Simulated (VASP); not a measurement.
# Si32As (a cell with a defect) in VASP: a series of runs, part 2 of 2

VASP 6.6.1. The steps go on from the part before.

### Step 3. Single point, PBE

File INCAR:

```
PREC = Accurate
ENCUT = 400
EDIFF = 1E-6
ISMEAR = 0
SIGMA = 0.01
LREAL = Auto
LASPH = T
NELM = 120
ALGO = Normal
ISIF = 2
LWAVE = F
LCHARG = F
GGA = PE
NBANDS = 88
NELECT = 132.0
GGA_COMPAT = F
```

File KPOINTS:

```
Automatic mesh
0
Gamma
  1 1 1
  0.25 0.25 0.25
```

File POSCAR:

```
Si32As
1.0
   -5.4697269702      5.4697269702      5.4697269702
    5.4697269702     -5.4697269702      5.4697269702
    5.4697269702      5.4697269702     -5.4697269702
Si As
32 1
Direct
   -0.0115939166     -0.0066649142      0.2468278868
   -0.0031457284      0.2522918923      0.0042651974
   -0.0072808154      0.5032487578      0.7501830468
   -0.0003159557      0.7519369198      0.4999920367
    0.2629932380      0.0091281759      0.0142133116
    0.2415360073      0.2464681018      0.7530972331
    0.2196178071      0.4946573335      0.4999953028
    0.2425539383      0.7397256290      0.2449494512
    0.4976123856     -0.0052299411      0.7550565506
    0.4765527729      0.2052780160      0.5000159730
    0.5059878941      0.5137048403      0.2234311674
    0.4925723168      0.7480215884     -0.0042777233
    0.7491300149      0.0075279815      0.4999994128
    0.7425358482      0.2530509742      0.2497965163
    0.7487874333      0.4948926815     -0.0142481904
    0.7824418922      0.7901546926      0.7764434536
   -0.0054200442     -0.0015404792      0.4999600184
   -0.0153161670      0.2412071074      0.2455788956
   -0.0021253945      0.4958480047     -0.0046648199
    0.0192141555      0.7660301374      0.7639158359
    0.2304804390     -0.0203518690      0.2405853265
    0.2462422665      0.2498226425      0.0059242093
    0.2390746075      0.4956243337      0.7544014431
    0.2490090139      0.7521538745      0.5000063564
    0.5025058713      0.0004985835      0.0046436933
    0.4898902725      0.2390369340      0.7594155761
    0.4280810491      0.4250867979      0.5000857831
    0.4987136469      0.7618665076      0.2491813242
    0.7495290727      0.0126596392      0.7508158112
    0.7407488956      0.2557438393      0.4999957681
    0.7553227007      0.5021077065      0.2360460140
    0.7402764354      0.7438513843     -0.0059773113
    0.6739036278      0.5582995763      0.4999250522
```

Potentials or basis: VASP PAW PBE potentials, release 64 (Si, As).

Command:

```bash
$ cat potpaw_PBE.64/Si/POTCAR potpaw_PBE.64/As/POTCAR > POTCAR
$ mpirun -np 1 vasp_std > vasp.out
```

OUTCAR:

```text
PREC = Accurate
   ENCUT = 400
   EDIFF = 1E-6
   ISMEAR = 0
   LREAL = Auto
   LASPH = T
   NELM = 120
   ISIF = 2
   GGA = PE
   NELECT = 132.0

 ion  position               nearest neighbor table
   1  0.988  0.993  0.247-  21 2.36  17 2.36  18 2.36  32 2.37
   2  0.997  0.252  0.004-  19 2.33  29 2.34  18 2.36  22 2.37
   3  0.993  0.503  0.750-  19 2.33  23 2.35  30 2.37  20 2.37
   4  1.000  0.752  0.500-  17 2.35  24 2.36  31 2.40  20 2.40  33 3.02
   5  0.263  0.009  0.014-  25 2.33  20 2.33  21 2.36  22 2.36
   6  0.242  0.246  0.753-  26 2.36  17 2.36  23 2.36  22 2.37
   7  0.220  0.495  0.500-  27 2.28  23 2.35  18 2.35  24 2.36
   8  0.243  0.740  0.245-  21 2.33  19 2.33  28 2.35  24 2.36
   9  0.498  0.995  0.755-  26 2.33  25 2.33  29 2.35  24 2.36
  10  0.477  0.205  0.500-  27 2.28  26 2.32  21 2.32  30 2.39
  11  0.506  0.514  0.223-  28 2.31  31 2.37  33 2.37  22 2.37
  12  0.493  0.748  0.996-  25 2.33  28 2.34  23 2.36  32 2.37
  13  0.749  0.008  0.500-  17 2.36  28 2.36  29 2.36  30 2.38
  14  0.743  0.253  0.250-  25 2.33  18 2.35  30 2.37  31 2.37
  15  0.749  0.495  0.986-  19 2.33  31 2.33  26 2.36  32 2.36
  16  0.782  0.790  0.776-  29 2.31  20 2.37  33 2.37  32 2.37
  17  0.995  0.998  0.500-   4 2.35  13 2.36   1 2.36   6 2.36
  18  0.985  0.241  0.246-  14 2.35   7 2.35   2 2.36   1 2.36
  19  0.998  0.496  0.995-  15 2.33   8 2.33   3 2.33   2 2.33
  20  0.019  0.766  0.764-   5 2.33  16 2.37   3 2.37   4 2.40  33 2.79
  21  0.230  0.980  0.241-  10 2.32   8 2.33   5 2.36   1 2.36
  22  0.246  0.250  0.006-   5 2.36   2 2.37   6 2.37  11 2.37
  23  0.239  0.496  0.754-   3 2.35   7 2.35  12 2.36   6 2.36
  24  0.249  0.752  0.500-   9 2.36   8 2.36   7 2.36   4 2.36
  25  0.503  0.000  0.005-   5 2.33   9 2.33  14 2.33  12 2.33
  26  0.490  0.239  0.759-  10 2.32   9 2.33  15 2.36   6 2.36
  27  0.428  0.425  0.500-  33 2.25  10 2.28   7 2.28
  28  0.499  0.762  0.249-  11 2.31  12 2.34   8 2.35  13 2.36
  29  0.750  0.013  0.751-  16 2.31   2 2.34   9 2.35  13 2.36
  30  0.741  0.256  0.500-   3 2.37  14 2.37  13 2.38  10 2.39
  31  0.755  0.502  0.236-  15 2.33  11 2.37  14 2.37   4 2.40  33 2.79
  32  0.740  0.744  0.994-  15 2.36  12 2.37   1 2.37  16 2.37
  33  0.674  0.558  0.500-  27 2.25  11 2.37  16 2.37  31 2.79  20 2.79   4 3.02

  LATTYP: Found a body centered cubic cell.
 ALAT       =    10.9394539404

  Lattice vectors:

 A1 = (  -5.4697269702,   5.4697269702,   5.4697269702)
 A2 = (   5.4697269702,  -5.4697269702,   5.4697269702)
 A3 = (   5.4697269702,   5.4697269702,  -5.4697269702)

Analysis of symmetry for initial positions (statically):
=====================================================================
 Subroutine PRICEL returns:
 Original cell was already a primitive cell.

 Routine SETGRP: Setting up the symmetry group for a
 body centered cubic supercell.

 Subroutine GETGRP returns: Found  1 space group operations
 (whereof  1 operations were pure point group operations)
 out of a pool of 48 trial point group operations.

The static configuration has the point symmetry C_1 .

Analysis of symmetry for dynamics (positions and initial velocities):
=====================================================================
 Subroutine PRICEL returns:
 Original cell was already a primitive cell.

 Routine SETGRP: Setting up the symmetry group for a
 body centered cubic supercell.

[... 122 lines left out ...]
            Coordinates               Weight
  0.250000  0.250000  0.250000      2.000000
   k-points           NKPTS =      1   k-points in BZ     NKDIM =      1   number of bands    NBANDS=     88
   number of dos      NEDOS =    301   number of ions     NIONS =     33
   total plane-waves  NPLWV = 262144
   dimension x,y,z NGX =    64 NGY =   64 NGZ =   64
   dimension x,y,z NGXF=   128 NGYF=  128 NGZF=  128
   ions per type =              32   1
   NGX,Y,Z   is equivalent  to a cutoff of  11.23, 11.23, 11.23 a.u.
   NGXF,Y,Z  is equivalent  to a cutoff of  22.46, 22.46, 22.46 a.u.
 SYSTEM =  unknown system
   PREC   = accura    normal or accurate (medium, high low for compatibility)
   ISTART =      0    job   : 0-new  1-cont  2-samecut
   ICHARG =      2    charge: 1-file 2-atom 10-const
   ISPIN  =      1    spin polarized calculation?
   LNONCOLLINEAR =      F non collinear calculations
   LSORBIT =      F    spin-orbit coupling
   LASPH  =      T    aspherical Exc in radial PAW
   ENCUT  =  400.0 eV  29.40 Ry    5.42 a.u.  15.45 15.45 15.45*2*pi/ulx,y,z
   NELM   =    120;   NELMIN=  2; NELMDL= -5     # of ELM steps
   EDIFF  = 0.1E-05   stopping-criterion for ELM
   LREAL  =      T    real-space projection
   EDIFFG = 0.1E-04   stopping-criterion for IOM
   NSW    =      0    number of steps for IOM
   IBRION =     -1    ionic relax: 0-MD 1-quasi-New 2-CG
   NFREE  =      0    steps in history (QN), initial steepest desc. (CG)
   ISIF   =      2    stress and relaxation
   ISYM   =      2    0-nonsym 1-usesym 2-fastsym
   POTIM  = 0.5000    time-step for ionic-motion
   TEBEG  =    0.0;   TEEND  =   0.0 temperature during run
   PSTRESS=    0.0 pullay stress
   NELECT =     132.0000    total number of electrons
   NUPDOWN=      -1.0000    fix difference up-down
   EMIN   =  10.00;   EMAX   =-10.00  energy-range for DOS
   EFERMI =   0.00;   METHOD = LEGACY
   ISMEAR =     0;   SIGMA  =   0.01  broadening in eV -4-tet -1-fermi 0-gaus
   EFERMI_NEDOS =   21; number of points for ismear=-14 and -15
   IALGO  =     38    algorithm
   IMIX   =      4    mixing-type and parameters
     AMIX     =   0.40;   BMIX     =  1.00
     AMIX_MAG =   1.60;   BMIX_MAG =  1.00
  volume/ion in A,a.u.               =      19.84       133.86
  Fermi-wavevector in a.u.,A,eV,Ry     =   0.960020  1.814176 12.539664  0.921639
  Thomas-Fermi vector in A             =   2.089268
   LORBIT       =      0    0 simple, 1 ext, 2 COOP (PROOUT), +10 PAW based schemes
   GGA     = PE    functional components
   LHFCALC =     F    Hartree Fock is set to
   AEXX    =    0.0000 exact exchange contribution
   IVDW    =     0    specifies the selected vdW correction
   LEPSILON=     F    determine dielectric tensor
   LRPA    =     F    only Hartree local field effects (RPA)
 non-spin polarized calculation
 Gauss-broadening in eV      SIGMA  =   0.01
  energy-cutoff  :      400.00
  volume of cell :      654.57
 maximum number of plane-waves:     11872
 NGX is ok and might be reduce to    64
   NGX = 31   NGY = 31   NGZ = 31

 number of electron     132.0000000 magnetization

 Free energy of the ion-electron system (eV)
  ---------------------------------------------------
  ext. energy  EPLUGINS =         0.00000000
  ---------------------------------------------------
  free energy    TOTEN  =      -178.80947791 eV

  energy without entropy =     -178.80947791  energy(sigma->0) =     -178.80947791

 E-fermi :   5.3671     XC(G=0):  -9.4333

 val. band max:        5.3013928411   @ k =   0.2500   0.2500   0.2500
 cond. band min:       6.3544930262   @ k =   0.2500   0.2500   0.2500
 fundamental gap:      1.0531001851
 Fermi energy:         5.3670623923

 k-point     1 :       0.2500    0.2500    0.2500
  band No.  band energies     occupation
      1      -6.8852      2.00000
      2      -5.3222      2.00000
      3      -5.2746      2.00000
      4      -5.2304      2.00000
      5      -4.3980      2.00000
      6      -3.7287      2.00000
[... 70 lines left out ...]
     77       7.5534      0.00000
     78       7.6724      0.00000
 [bands above 78 left out]

------------------------ aborting loop because EDIFF is reached ----------------------------------------

  FORCE on cell =-STRESS in cart. coord.  units (eV):
  Direction    XX          YY          ZZ          XY          YZ          ZX
  --------------------------------------------------------------------------------------
  -------------------------------------------------------------------------------------
  Total        1.1194828      1.1245726      8.8099246     -0.4425921     -0.4190325      0.4037072
  in kB        2.7401293      2.7525875     21.5638270     -1.0833215     -1.0256550      0.9881439
  external PRESSURE =       9.0188479 kB  Pullay stress =       0.0000000 kB

 VOLUME and BASIS-vectors are now :
 -----------------------------------------------------------------------------
  energy-cutoff  :      400.00
  volume of cell :      654.57
      direct lattice vectors                 reciprocal lattice vectors
    -5.469726970  5.469726970  5.469726970     0.000000000  0.091412241  0.091412241
     5.469726970 -5.469726970  5.469726970     0.091412241  0.000000000  0.091412241
     5.469726970  5.469726970 -5.469726970     0.091412241  0.091412241  0.000000000

 POSITION                                       TOTAL-FORCE (eV/Angst)
 -----------------------------------------------------------------------------------
      1.37704      1.32312      9.48950        -0.001222      0.001339     -0.004363
     -4.04922      4.09588      6.80916        -0.000010     -0.001932      0.000768
      1.42603      6.78057      4.07924        -0.000381      0.005450      0.007632
      1.37971      4.08993      6.84607        -0.001474      0.001284      0.006772
     -1.31083      1.46632      1.41069        -0.001661      0.003780     -0.003205
      4.14621      4.09226     -1.44999        -0.000404      0.001664     -0.004092
[... 25 lines left out ...]
      5.45659      5.41748      2.68074        -0.001497     -0.001333      0.002346
      2.10213      3.36678      4.00536        -0.027614      0.025050      0.062556
 -----------------------------------------------------------------------------------
    total drift:                                0.010440     -0.011165     -0.000235

  FREE ENERGIE OF THE ION-ELECTRON SYSTEM (eV)
  ---------------------------------------------------
  free  energy   TOTEN  =      -178.8094779068 eV

  energy  without entropy=     -178.8094779068  energy(sigma->0) =     -178.80947791
```

Run time: 4.4 min. Hardware: 1 thread of Intel Xeon 8481C, shared host; peak memory 0.52 GiB.

Results:

* Free energy: -178.8095 eV
* Largest force: 0.073 eV/Å

Forces on the atoms (eV/Å):
```
Si  -0.001  0.001 -0.004
Si   0.000 -0.002  0.001
Si   0.000  0.005  0.008
Si  -0.001  0.001  0.007
Si  -0.002  0.004 -0.003
Si   0.000  0.002 -0.004
Si   0.001  0.000 -0.012
Si   0.002 -0.005  0.001
Si   0.005 -0.002  0.001
Si   0.014 -0.014 -0.001
Si  -0.002 -0.020 -0.010
Si   0.002  0.000  0.001
Si  -0.004  0.004 -0.004
Si  -0.005  0.000  0.007
Si  -0.003  0.001 -0.003
Si   0.021  0.003 -0.009
Si   0.001  0.000  0.009
Si   0.003  0.006  0.003
Si   0.005  0.003 -0.001
Si  -0.003  0.002 -0.001
Si   0.005  0.004  0.002
Si   0.001  0.001  0.002
Si  -0.007 -0.002  0.003
Si  -0.008  0.007  0.003
Si  -0.003 -0.004 -0.001
Si  -0.004 -0.005  0.002
Si   0.018 -0.018 -0.068
Si  -0.003 -0.005  0.003
Si   0.005  0.002  0.004
Si  -0.003  0.002  0.001
Si  -0.001  0.004 -0.002
Si  -0.001 -0.001  0.002
As  -0.028  0.025  0.063
```

Levels at points of the mesh, in eV from the Fermi level:
| k point | band 64 | band 65 | band 66 | band 67 | band 68 | band 69 |
| --- | --- | --- | --- | --- | --- | --- |
| (0.25, 0.25, 0.25) | -0.20 | -0.18 | -0.07 | 0.99 | 1.50 | 1.75 |

Caveat: the k points lie up to 0.81 Å⁻¹ apart, too coarse for converged energies, forces and pressures; the cell carries a net charge on a neutralising background, which shifts energy and pressure; the cell is charged against a uniform background, so pressure and absolute levels hang on convention.
